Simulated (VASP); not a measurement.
# YSe (Fm-3m) in VASP: single point with PBE

Aim: the single point of YSe with PBE.

Program: VASP 6.6.1. These are calculated values, not measurements. Logs are shortened: lines on timing, memory, paths and dates and some standing lists are left out, and cuts for length are marked.

### 1 Starting point

The structure is cubic, space group Fm-3m (No. 225). Conventional cell: a = 5.714 Å, b = 5.714 Å, c = 5.714 Å, α = 90.00°, β = 90.00°, γ = 90.00°. Around Se (site symmetry m-3m) lie 6 Y at 2.86 Å. Y (site symmetry m-3m) is surrounded by 6 Se at 2.86 Å.

### 2 Single point, PBE

The input, INCAR:

```
  PREC = Accurate
  ENCUT = 520
  EDIFF = 1E-6
  ISMEAR = 1
  SIGMA = 0.1368
  LREAL = False
  LASPH = True
  NELM = 100
  ALGO = Normal
  ISIF = 2
  LWAVE = False
  LCHARG = False
  GGA = PE
  NBANDS = 16
```

The input, KPOINTS:

```
regular mesh
0
Gamma
  10 10 10
```

The input, POSCAR:

```
YSe
1.0
    0.0000000000      2.8571900000      2.8571900000
    2.8571900000      0.0000000000      2.8571900000
    2.8571900000      2.8571900000      0.0000000000
Se Y
1 1
Direct
    0.0000000000      0.0000000000      0.0000000000
    0.5000000000      0.5000000000      0.5000000000
```

Potentials or basis: VASP PAW PBE potentials, release 64 (Se, Y_sv).

Started as:

```console
cat potpaw_PBE.64/Se/POTCAR potpaw_PBE.64/Y_sv/POTCAR > POTCAR
mpirun -np 1 vasp_std > vasp.out
```

OUTCAR:

```text
PREC = Accurate
   ENCUT = 520
   EDIFF = 1E-6
   ISMEAR = 1
   LREAL = False
   LASPH = True
   NELM = 100
   ISIF = 2
   GGA = PE

 ion  position               nearest neighbor table
   1  0.000  0.000  0.000-   2 2.86   2 2.86   2 2.86   2 2.86   2 2.86   2 2.86
   2  0.500  0.500  0.500-   1 2.86   1 2.86   1 2.86   1 2.86   1 2.86   1 2.86

  LATTYP: Found a face centered cubic cell.
 ALAT       =     5.7143800000

  Lattice vectors:

 A1 = (   0.0000000000,   2.8571900000,   2.8571900000)
 A2 = (   2.8571900000,   0.0000000000,   2.8571900000)
 A3 = (   2.8571900000,   2.8571900000,   0.0000000000)

Analysis of symmetry for initial positions (statically):
=====================================================================
 Subroutine PRICEL returns:
 Original cell was already a primitive cell.

 Routine SETGRP: Setting up the symmetry group for a
 face centered cubic supercell.

 Subroutine GETGRP returns: Found 48 space group operations
 (whereof 48 operations were pure point group operations)
 out of a pool of 48 trial point group operations.

The static configuration has the point symmetry O_h .

Analysis of symmetry for dynamics (positions and initial velocities):
=====================================================================
 Subroutine PRICEL returns:
 Original cell was already a primitive cell.

 Routine SETGRP: Setting up the symmetry group for a
 face centered cubic supercell.

 Subroutine GETGRP returns: Found 48 space group operations
 (whereof 48 operations were pure point group operations)
 out of a pool of 48 trial point group operations.

The dynamic configuration has the point symmetry O_h .

 Subroutine INISYM returns: Found 48 space group operations
 (whereof 48 operations are pure point group operations),
 and found     1 'primitive' translations

----------------------------------------------------------------------------------------

                                     Primitive cell

  volume of cell :      46.6495

  direct lattice vectors                    reciprocal lattice vectors
     0.000000000  2.857190000  2.857190000    -0.174997113  0.174997113  0.174997113
     2.857190000  0.000000000  2.857190000     0.174997113 -0.174997113  0.174997113
     2.857190000  2.857190000  0.000000000     0.174997113  0.174997113 -0.174997113

  length of vectors
     4.040676848  4.040676848  4.040676848     0.303103890  0.303103890  0.303103890

  position of ions in fractional coordinates (direct lattice)
     0.000000000  0.000000000  0.000000000
     0.500000000  0.500000000  0.500000000

  ion indices of the primitive-cell ions
   primitive index   ion index
                 1           1
                 2           2

----------------------------------------------------------------------------------------

 KPOINTS: regular mesh

Automatic generation of k-mesh.
 Grid dimensions read from file:
 generate k-points for:   10   10   10

 Generating k-lattice:

  Cartesian coordinates                     Fractional coordinates (reciprocal lattice)
    -0.017499711  0.017499711  0.017499711     0.100000000  0.000000000  0.000000000
     0.017499711 -0.017499711  0.017499711     0.000000000  0.100000000  0.000000000
     0.017499711  0.017499711 -0.017499711     0.000000000  0.000000000  0.100000000

  Length of vectors
     0.030310389  0.030310389  0.030310389

  Shift w.r.t. Gamma in fractional coordinates (k-lattice)
     0.000000000  0.000000000  0.000000000

 Subroutine IBZKPT returns following result:
 ===========================================

 Found     47 irreducible k-points:

 Following reciprocal coordinates:
            Coordinates               Weight
  0.000000  0.000000  0.000000      1.000000
  0.100000  0.000000  0.000000      8.000000
  0.200000  0.000000  0.000000      8.000000
  0.300000  0.000000  0.000000      8.000000
  0.400000  0.000000  0.000000      8.000000
  0.500000  0.000000  0.000000      4.000000
[... 16 lines left out ...]
  0.300000  0.300000  0.000000      6.000000
  0.400000  0.300000  0.000000     24.000000
 [... further k-points ...]
   k-points           NKPTS =     47   k-points in BZ     NKDIM =     47   number of bands    NBANDS=     16
   number of dos      NEDOS =    301   number of ions     NIONS =      2
   total plane-waves  NPLWV =  27000
   dimension x,y,z NGX =    30 NGY =   30 NGZ =   30
   dimension x,y,z NGXF=    60 NGYF=   60 NGZF=   60
   ions per type =               1   1
   NGX,Y,Z   is equivalent  to a cutoff of  12.34, 12.34, 12.34 a.u.
   NGXF,Y,Z  is equivalent  to a cutoff of  24.69, 24.69, 24.69 a.u.
 SYSTEM =  unknown system
   PREC   = accura    normal or accurate (medium, high low for compatibility)
   ISTART =      0    job   : 0-new  1-cont  2-samecut
   ICHARG =      2    charge: 1-file 2-atom 10-const
   ISPIN  =      1    spin polarized calculation?
   LNONCOLLINEAR =      F non collinear calculations
   LSORBIT =      F    spin-orbit coupling
   LASPH  =      T    aspherical Exc in radial PAW
   ENCUT  =  520.0 eV  38.22 Ry    6.18 a.u.   7.51  7.51  7.51*2*pi/ulx,y,z
   NELM   =    100;   NELMIN=  2; NELMDL= -5     # of ELM steps
   EDIFF  = 0.1E-05   stopping-criterion for ELM
   LREAL  =      F    real-space projection
   EDIFFG = 0.1E-04   stopping-criterion for IOM
   NSW    =      0    number of steps for IOM
   IBRION =     -1    ionic relax: 0-MD 1-quasi-New 2-CG
   NFREE  =      0    steps in history (QN), initial steepest desc. (CG)
   ISIF   =      2    stress and relaxation
   ISYM   =      2    0-nonsym 1-usesym 2-fastsym
   POTIM  = 0.5000    time-step for ionic-motion
   TEBEG  =    0.0;   TEEND  =   0.0 temperature during run
   PSTRESS=    0.0 pullay stress
   NELECT =      17.0000    total number of electrons
   NUPDOWN=      -1.0000    fix difference up-down
   EMIN   =  10.00;   EMAX   =-10.00  energy-range for DOS
   EFERMI =   0.00;   METHOD = LEGACY
   ISMEAR =     1;   SIGMA  =   0.14  broadening in eV -4-tet -1-fermi 0-gaus
   EFERMI_NEDOS =   21; number of points for ismear=-14 and -15
   IALGO  =     38    algorithm
   IMIX   =      4    mixing-type and parameters
     AMIX     =   0.40;   BMIX     =  1.00
     AMIX_MAG =   1.60;   BMIX_MAG =  1.00
  volume/ion in A,a.u.               =      23.32       157.40
  Fermi-wavevector in a.u.,A,eV,Ry     =   1.169343  2.209738 18.604112  1.367364
  Thomas-Fermi vector in A             =   2.305817
   LORBIT       =      0    0 simple, 1 ext, 2 COOP (PROOUT), +10 PAW based schemes
   GGA     = PE    functional components
   LHFCALC =     F    Hartree Fock is set to
   AEXX    =    0.0000 exact exchange contribution
   IVDW    =     0    specifies the selected vdW correction
   LEPSILON=     F    determine dielectric tensor
   LRPA    =     F    only Hartree local field effects (RPA)
 non-spin polarized calculation
 Methfessel and Paxton  Order N= 1 SIGMA  =   0.14
  energy-cutoff  :      520.00
  volume of cell :       46.65
 maximum number of plane-waves:      1279
   NGX = 15   NGY = 15   NGZ = 15

 number of electron      17.0000002 magnetization

 Free energy of the ion-electron system (eV)
  ---------------------------------------------------
  ext. energy  EPLUGINS =         0.00000000
  ---------------------------------------------------
  free energy    TOTEN  =       -13.47464795 eV

  energy without entropy =      -13.47423134  energy(sigma->0) =      -13.47450908

 E-fermi :   6.1578     XC(G=0): -10.2601

 val. band max:        6.1476655564   @ k =  -0.3000   0.5000   0.2000
 cond. band min:       6.1698416242   @ k =  -0.1000   0.1000   0.0000
 fundamental gap:      0.0221760679
 Fermi energy:         6.1577556273

 k-point     1 :       0.0000    0.0000    0.0000
  band No.  band energies     occupation
      1     -37.5213      2.00000
      2     -17.4879      2.00000
      3     -17.4879      2.00000
      4     -17.4879      2.00000
      5      -9.0976      2.00000
      6       3.0894      2.00000
[... 8 lines left out ...]
     15      12.3030      0.00000
     16      18.1755      0.00000

 k-point     2 :       0.1000    0.0000    0.0000
  band No.  band energies     occupation
      1     -37.5197      2.00000
      2     -17.5178      2.00000
      3     -17.4897      2.00000
      4     -17.4897      2.00000
      5      -9.0032      2.00000
      6       2.4457      2.00000
[... 8 lines left out ...]
     15      12.7096      0.00000
     16      16.9609      0.00000

 k-point     3 :       0.2000    0.0000    0.0000
  band No.  band energies     occupation
      1     -37.5154      2.00000
      2     -17.5945      2.00000
      3     -17.4943      2.00000
      4     -17.4943      2.00000
      5      -8.7486      2.00000
      6       1.2834      2.00000
[... 8 lines left out ...]
     15      13.4752      0.00000
     16      15.6828      0.00000

 k-point     4 :       0.3000    0.0000    0.0000
  band No.  band energies     occupation
      1     -37.5102      2.00000
      2     -17.6860      2.00000
      3     -17.4999      2.00000
      4     -17.4999      2.00000
      5      -8.4146      2.00000
      6       0.2192      2.00000
[... 8 lines left out ...]
     15      13.3901      0.00000
     16      14.2790      0.00000
[... 324 lines left out ...]
 k-point    22 :      -0.2000    0.2000    0.0000
  band No.  band energies     occupation
      1     -37.5084      2.00000
      2     -17.6680      2.00000
      3     -17.5506      2.00000
      4     -17.4959      2.00000
      5      -8.3872      2.00000
      6       0.2077      2.00000
[... 8 lines left out ...]
     15      13.7131      0.00000
     16      13.7139      0.00000

 k-point    23 :       0.3000    0.3000    0.0000
  band No.  band energies     occupation
      1     -37.5065      2.00000
      2     -17.6449      2.00000
      3     -17.5425      2.00000
      4     -17.5425      2.00000
      5      -8.5131      2.00000
      6       0.3162      2.00000
[... 8 lines left out ...]
     15      13.3189      0.00000
     16      14.6937      0.00000

 k-point    24 :       0.4000    0.3000    0.0000
  band No.  band energies     occupation
      1     -37.5032      2.00000
      2     -17.6747      2.00000
      3     -17.5583      2.00000
      4     -17.5508      2.00000
      5      -8.4316      2.00000
      6       0.2971      2.00000
[... 8 lines left out ...]
     15      13.2526      0.00000
     16      14.6472      0.00000

 [... further k-points ...]

------------------------ aborting loop because EDIFF is reached ----------------------------------------

  FORCE on cell =-STRESS in cart. coord.  units (eV):
  Direction    XX          YY          ZZ          XY          YZ          ZX
  --------------------------------------------------------------------------------------
  -------------------------------------------------------------------------------------
  Total        0.7095803      0.7095803      0.7095803      0.0000000      0.0000000      0.0000000
  in kB       24.3705183     24.3705183     24.3705183      0.0000000      0.0000000      0.0000000
  external PRESSURE =      24.3705183 kB  Pullay stress =       0.0000000 kB

 VOLUME and BASIS-vectors are now :
 -----------------------------------------------------------------------------
  energy-cutoff  :      520.00
  volume of cell :       46.65
      direct lattice vectors                 reciprocal lattice vectors
     0.000000000  2.857190000  2.857190000    -0.174997113  0.174997113  0.174997113
     2.857190000  0.000000000  2.857190000     0.174997113 -0.174997113  0.174997113
     2.857190000  2.857190000  0.000000000     0.174997113  0.174997113 -0.174997113

 POSITION                                       TOTAL-FORCE (eV/Angst)
 -----------------------------------------------------------------------------------
      0.00000      0.00000      0.00000         0.000000      0.000000      0.000000
      2.85719      2.85719      2.85719        -0.000000     -0.000000     -0.000000
 -----------------------------------------------------------------------------------
    total drift:                                0.000000     -0.000000      0.000000

  FREE ENERGIE OF THE ION-ELECTRON SYSTEM (eV)
  ---------------------------------------------------
  free  energy   TOTEN  =       -13.4746479546 eV

  energy  without entropy=      -13.4742313384  energy(sigma->0) =      -13.47450908
```

Run time: 54 s. Hardware: 1 thread of Intel Xeon Platinum 8375C at 2.90GHz (Ice Lake), shared host; peak memory 0.21 GiB.

Results:

```
Free energy            : -13.4746 eV
Pressure               : 2.4 GPa
Band gap on the k mesh : none (metal or under the smearing width)
```
